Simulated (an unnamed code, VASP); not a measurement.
# AlCo in two plane-wave programs

Aim: how closely do two programs agree when they are given the same cell, functional and k mesh? The cell is taken from a series of runs on this material, whose earlier steps may have relaxed, scaled, displaced or heated it; both programs get it as it stands.

Program: the unnamed code. Level of theory: plane waves, with VASP 6.6.1 beside it; PBEsol. Results are calculated unless marked as measured.

### Step 1. Starting point

Symmetry: P4/mmm, No. 123, tetragonal system. The conventional cell has a = 2.795 Å, b = 2.795 Å, c = 2.907 Å, α = 90.00°, β = 90.00°, γ = 90.00°. Nearest to Al lie 8 Co at 2.45 Å. Nearest to Co lie 8 Al at 2.45 Å. Farther neighbours are not listed.

### Step 2. The unnamed code: zone-centre phonons, PBEsol

The unnamed code runs on its PAW soft_1 files.

Second derivatives magnify differences that forces hide, and they need a tight electronic threshold.

input.yaml

```yaml
crystal:
  lattice:
    - [2.795042978, 0.0, 0.0]
    - [0.0, 2.795042978, 0.0]
    - [0.0, 0.0, 2.9068751953]
  atoms:
    - { symbol: Al, position: [0.0, 0.0, 0.0] }
    - { symbol: Co, position: [0.5, 0.5, 0.5] }
kpoints:
  mp_grid: { grid: [16, 16, 16] }
hamiltonian:
  xc: pbesol
  pseudopotentials: { kind: paw, paw: { folder: soft_1 }, xc_functional: pbe }
scf:
  occupations: { method: methfessel_paxton, width: 0.2 }
output:
  eigenvalues: true
phonons:
  method: dfpt
```

Command:

```console
$ dft run input.yaml --threads 4 --pin off --max-ram 10240MiB --backend cpu --events-out ev --progress --plain --runs-dir out
```

Numbers of over 12 decimals in the logs are rounded to 6 here.

The program printed:

```text
zone centre: on kpoints.mp_grid the ground state, and the responses unless they are solved on pairs of k-points, stand on 729 of the mesh's 4096 k-points, reduced under 8 symmetry operations, with k and −k counted as one. Each operation leaves every solved displacement unchanged or reverses it
Engine: dft, aarch64-unknown-linux-gnu
Pseudopotentials: kind: paw
Pseudopotential: Al, paw, valence charge 3, recommended cutoff 420 eV (normal), soft_1/Al.paw
Pseudopotential: Co, paw, valence charge 17, recommended cutoff 420 eV (normal), soft_1/Co.paw
Functional definition: PBEsol
  exchange = pbesol_x
  correlation = pbesol_c
Crystal: 2 atoms, lattice volume = 22.709 Å³
Basis set: ecut = 420 eV, 461 PW (Γ), exchange–correlation on 40×40×40 points (8 copies of the dense FFT grid, shifted against one another)
Bands: 14, of which v1, the nominal top of the filled ones, is band 10 counted from 1 (9 counted from 0)
Symmetry: 16 space group operations
k-points: 729 of 4096 (irreducible under 8 space group operations)
Non-local potential: Al, projectors of the file, l = 0: 2, l = 1: 2, l = 2: 1
Non-local potential: Co, projectors of the file, l = 0: 3, l = 1: 2, l = 2: 3, l = 3: 1
PAW form: soft (Blöchl's): semilocal exchange-correlation on the pseudo side does not see the compensation charge
PAW frozen core: Al, regenerated for the run's functional, and the local potential with it (the file was generated under x = pbe(κ = 0.804, μ = 0.219515), c = pbe(β = 0.066725))
PAW frozen core: Co, regenerated for the run's functional, and the local potential with it (the file was generated under x = pbe(κ = 0.804, μ = 0.219515), c = pbe(β = 0.066725))
PAW one-centre angular grid: Al, 110 points (default); XC on 64 Gauss nodes
PAW one-centre angular grid: Co, 590 points (default); XC on 64 Gauss nodes
Initial density: superposition of atomic densities (chi_scale 0.1, normalization cell, long waves kept (reshape's long-wave potential 0.00 eV rms))
Initial wavefunctions: pseudopotential atomic-orbital guess
Functional: x = pbesol(κ = 0.804, μ = 0.123457), c = pbesol(β = 0.046)
SCF iter   1: F=—  HF=-5618.988195 eV  |F-HF|=—  |Δ(HF+E_count)|=         —  Δρ=7.22e-2  dr2=1.02e0  ethr=3.10e-3  ⟨swp⟩=4.0  Hψ=46369  notcnv=0
preconditioner: auto → none  [metal: Δε(μ)=0.015 eV  Ē_g=8.627 eV  σ=0.200 eV  W_gap=0.06  n_scr=6 (ndim 8)  ℏωp=27.0 eV  f_vac=0.000  D(μ)=0.86/eV (n_scr^D=6)  sad-step TF]
SCF iter   2: F=—  HF=-5618.975450 eV  |F-HF|=—  |Δ(HF+E_count)|=   1.27e-2  S|Δr|=    0.00e0  Δρ=7.76e-2  dr2=1.20e0  ethr=3.10e-3  ⟨swp⟩=1.0  Hψ=16038  notcnv=0
SCF iter   3: F=—  HF=-5618.774270 eV  |F-HF|=—  |Δ(HF+E_count)|=   2.01e-1  S|Δr|=    0.00e0  Δρ=1.33e-2  dr2=3.50e-2  ethr=3.10e-3  ⟨swp⟩=2.3  Hψ=14510  notcnv=0
SCF iter   4: F=—  HF=-5618.766661 eV  |F-HF|=—  |Δ(HF+E_count)|=   7.61e-3  S|Δr|=    0.00e0  Δρ=7.71e-4  dr2=5.33e-5  ethr=1.75e-4  ⟨swp⟩=1.2  Hψ=15956  notcnv=0  defer=17
SCF iter   5: F=—  HF=-5618.766673 eV  |F-HF|=—  |Δ(HF+E_count)|=   1.18e-5  S|Δr|=    0.00e0  Δρ=3.79e-4  dr2=1.87e-5  ethr=2.67e-7  ⟨swp⟩=2.0  Hψ=17569  notcnv=0  defer=17
SCF iter   6: F=—  HF=-5618.766672 eV  |F-HF|=—  |Δ(HF+E_count)|=   8.41e-7  S|Δr|=    0.00e0  Δρ=5.55e-5  dr2=3.19e-7  ethr=9.35e-8  ⟨swp⟩=1.7  Hψ=11828  notcnv=0  defer=17
SCF iter   7: F=—  HF=-5618.766662 eV  |F-HF|=—  |Δ(HF+E_count)|=   1.07e-5  S|Δr|=    0.00e0  Δρ=5.17e-6  dr2=6.70e-9  ethr=1.60e-9  ⟨swp⟩=2.7  Hψ=16684  notcnv=0  defer=17
SCF iter   8: F=—  HF=-5618.766662 eV  |F-HF|=—  |Δ(HF+E_count)|=   1.69e-9  S|Δr|=    0.00e0  Δρ=6.10e-7  dr2=5.42e-11  ethr=3.35e-11  ⟨swp⟩=1.8  Hψ=11637  notcnv=0  defer=17
SCF iter   9: F=-5618.766662 eV  HF=-5618.766662 eV  |F-HF|=3.64e-12  |Δ(HF+E_count)|=  7.28e-12  S|Δr|=    0.00e0  Δρ=9.50e-8  dr2=1.52e-12  ethr=1.00e-12  ⟨swp⟩=5.1  Hψ=41710  notcnv=0
SCF 1 converged in 9 iterations: F = -5618.766662 eV  dr2 = 1.52e-12
  greatest PAW one-centre occupation: 1.001 electrons in one spin orbital (limit 2), on the Co atom at site 1 (counted from 0), in its partial waves of l = 1
DFPT response loops at Γ: preconditioner auto → Kerker (q_TF=auto, 2.671 Å⁻¹) (partly filled bands, converged f_vac=0.000); β = 1.00, the filter's whole step (`scf.mixing.beta` (0.50) is not read by the response loops under this deck's `scf.mixing.preconditioner`; to damp them name `kerker` or `kerker_dos`, under which they read `scf.mixing.beta`, and type it under 1.00, their step now; both keys bind the ground state too); Broyden in place of MSR1
SCF converged after 9 iterations
Stability not checked: this state was not tested for a lower state beside it, because cold or Methfessel-Paxton smearing, or corrected tetrahedra, fill the levels in a way that the test cannot read (fill_not_monotonic; see scf.lower_state_search)
Free energy (F): -5618.766662 eV
Harris-Foulkes:  -5618.766662 eV  (|F-HF|=3.64e-12)
Internal energy: -5618.765894 eV  (E = F + TS)
E sigma→0 (E₀):  -5618.766470 eV
Entropy (-TS):   -0.000768 eV (-0.384 meV/atom)
Fermi energy:    14.627585 eV
--- Per-component energies (eV) ---
  E_band       = -279.429010
  E_kinetic    = 322.791622
  E_local      = -3470.883597  (includes V_loc(G=0)·N_el)
  E_nonlocal   = 450.118596
  E_hartree    = 1568.012160
  E_xc         = -131.574304
  E_vxc        = -151.008981  (∫ρ·V_xc dr)
  E_paw        = -2000.544569  (= ΣΔE_a)
  E_vpaw       = -566.471010  (= ΣTr[D̂ρ^β])
  E_aug_tail   = -0.000025  (compensation charges beyond the density's cutoff)
  E_ewald      = -2356.893335
  E_core_change = 0.207559  (= ΣΔE_core)
  E_smearing   = -0.000768  (= −TS)
  E_closure    = 0.000000  (closes the sum)
  Σ components = -5618.766662   (vs F -5618.766662, Δ=0.00e0)
--- Band table (eV; the first three rows and the last of 729) ---
  k-point 0: bands = [... 6 lower, 11.6210, 13.7992, 13.7992, 13.9406, 19.7645, 21.1930, 21.1930, 23.2802]
  k-point 1: bands = [... 6 lower, 11.6397, 13.7643, 13.7643, 13.9441, 19.1500, 21.2912, 21.2912, 23.5829]
  k-point 2: bands = [... 6 lower, 11.6936, 13.6676, 13.6676, 13.9541, 17.9662, 21.5777, 21.5777, 23.5350]
  k-point 728: bands = [... 6 lower, 10.6506, 14.3943, 14.5351, 16.9193, 17.0589, 17.0589, 18.9832, 20.0019]
--- Phonons (Γ-DFPT): 4 representative perturbations + reference, on 729 of 4096 k-points (Σ response iterations 12) ---
  k mesh reduced under 8 symmetry operations, with k and −k counted as one. Each operation leaves every solved displacement unchanged or reverses it
  ASR residual: 3.023e-5 → 0.000e0 eV/Å²; symmetrization residual: 1.782e-6 eV/Å²
  ASR residual per site (eV/Å²): 1.14e-5 3.02e-5
  Γ frequencies (cm⁻¹): 0.00 0.00 0.00 331.90 331.90 334.76
  non-analytic LO–TO correction: not included (Born effective charges unavailable; polar crystals: no LO–TO splitting at Γ)
```

It took 24 s on 4 threads of Arm Neoverse V1, shared host; peak memory 0.94 GiB.

Reading the cycles: dr2 is the Hartree energy of the density residual (eV), the measure of convergence; HF is the Harris–Foulkes estimate of the energy, which meets the free energy F at convergence.

(Continued in part 2 of 2.)

[Lines on the potential files, build, host, timing and source positions are cut from VASP's logs without a mark.]

[Logs are printed without paths, hosts, clocks, repeated set-up lines and the standing remarks that a program may print on its own settings, such as how far it seeks lower states.]

[Hosts, paths, dates, database ids (printed as entryN), source tags and the programs' standing remarks are cut or masked in the printed files.]

[VASP runs that did not converge can be left out without a line of their own.]
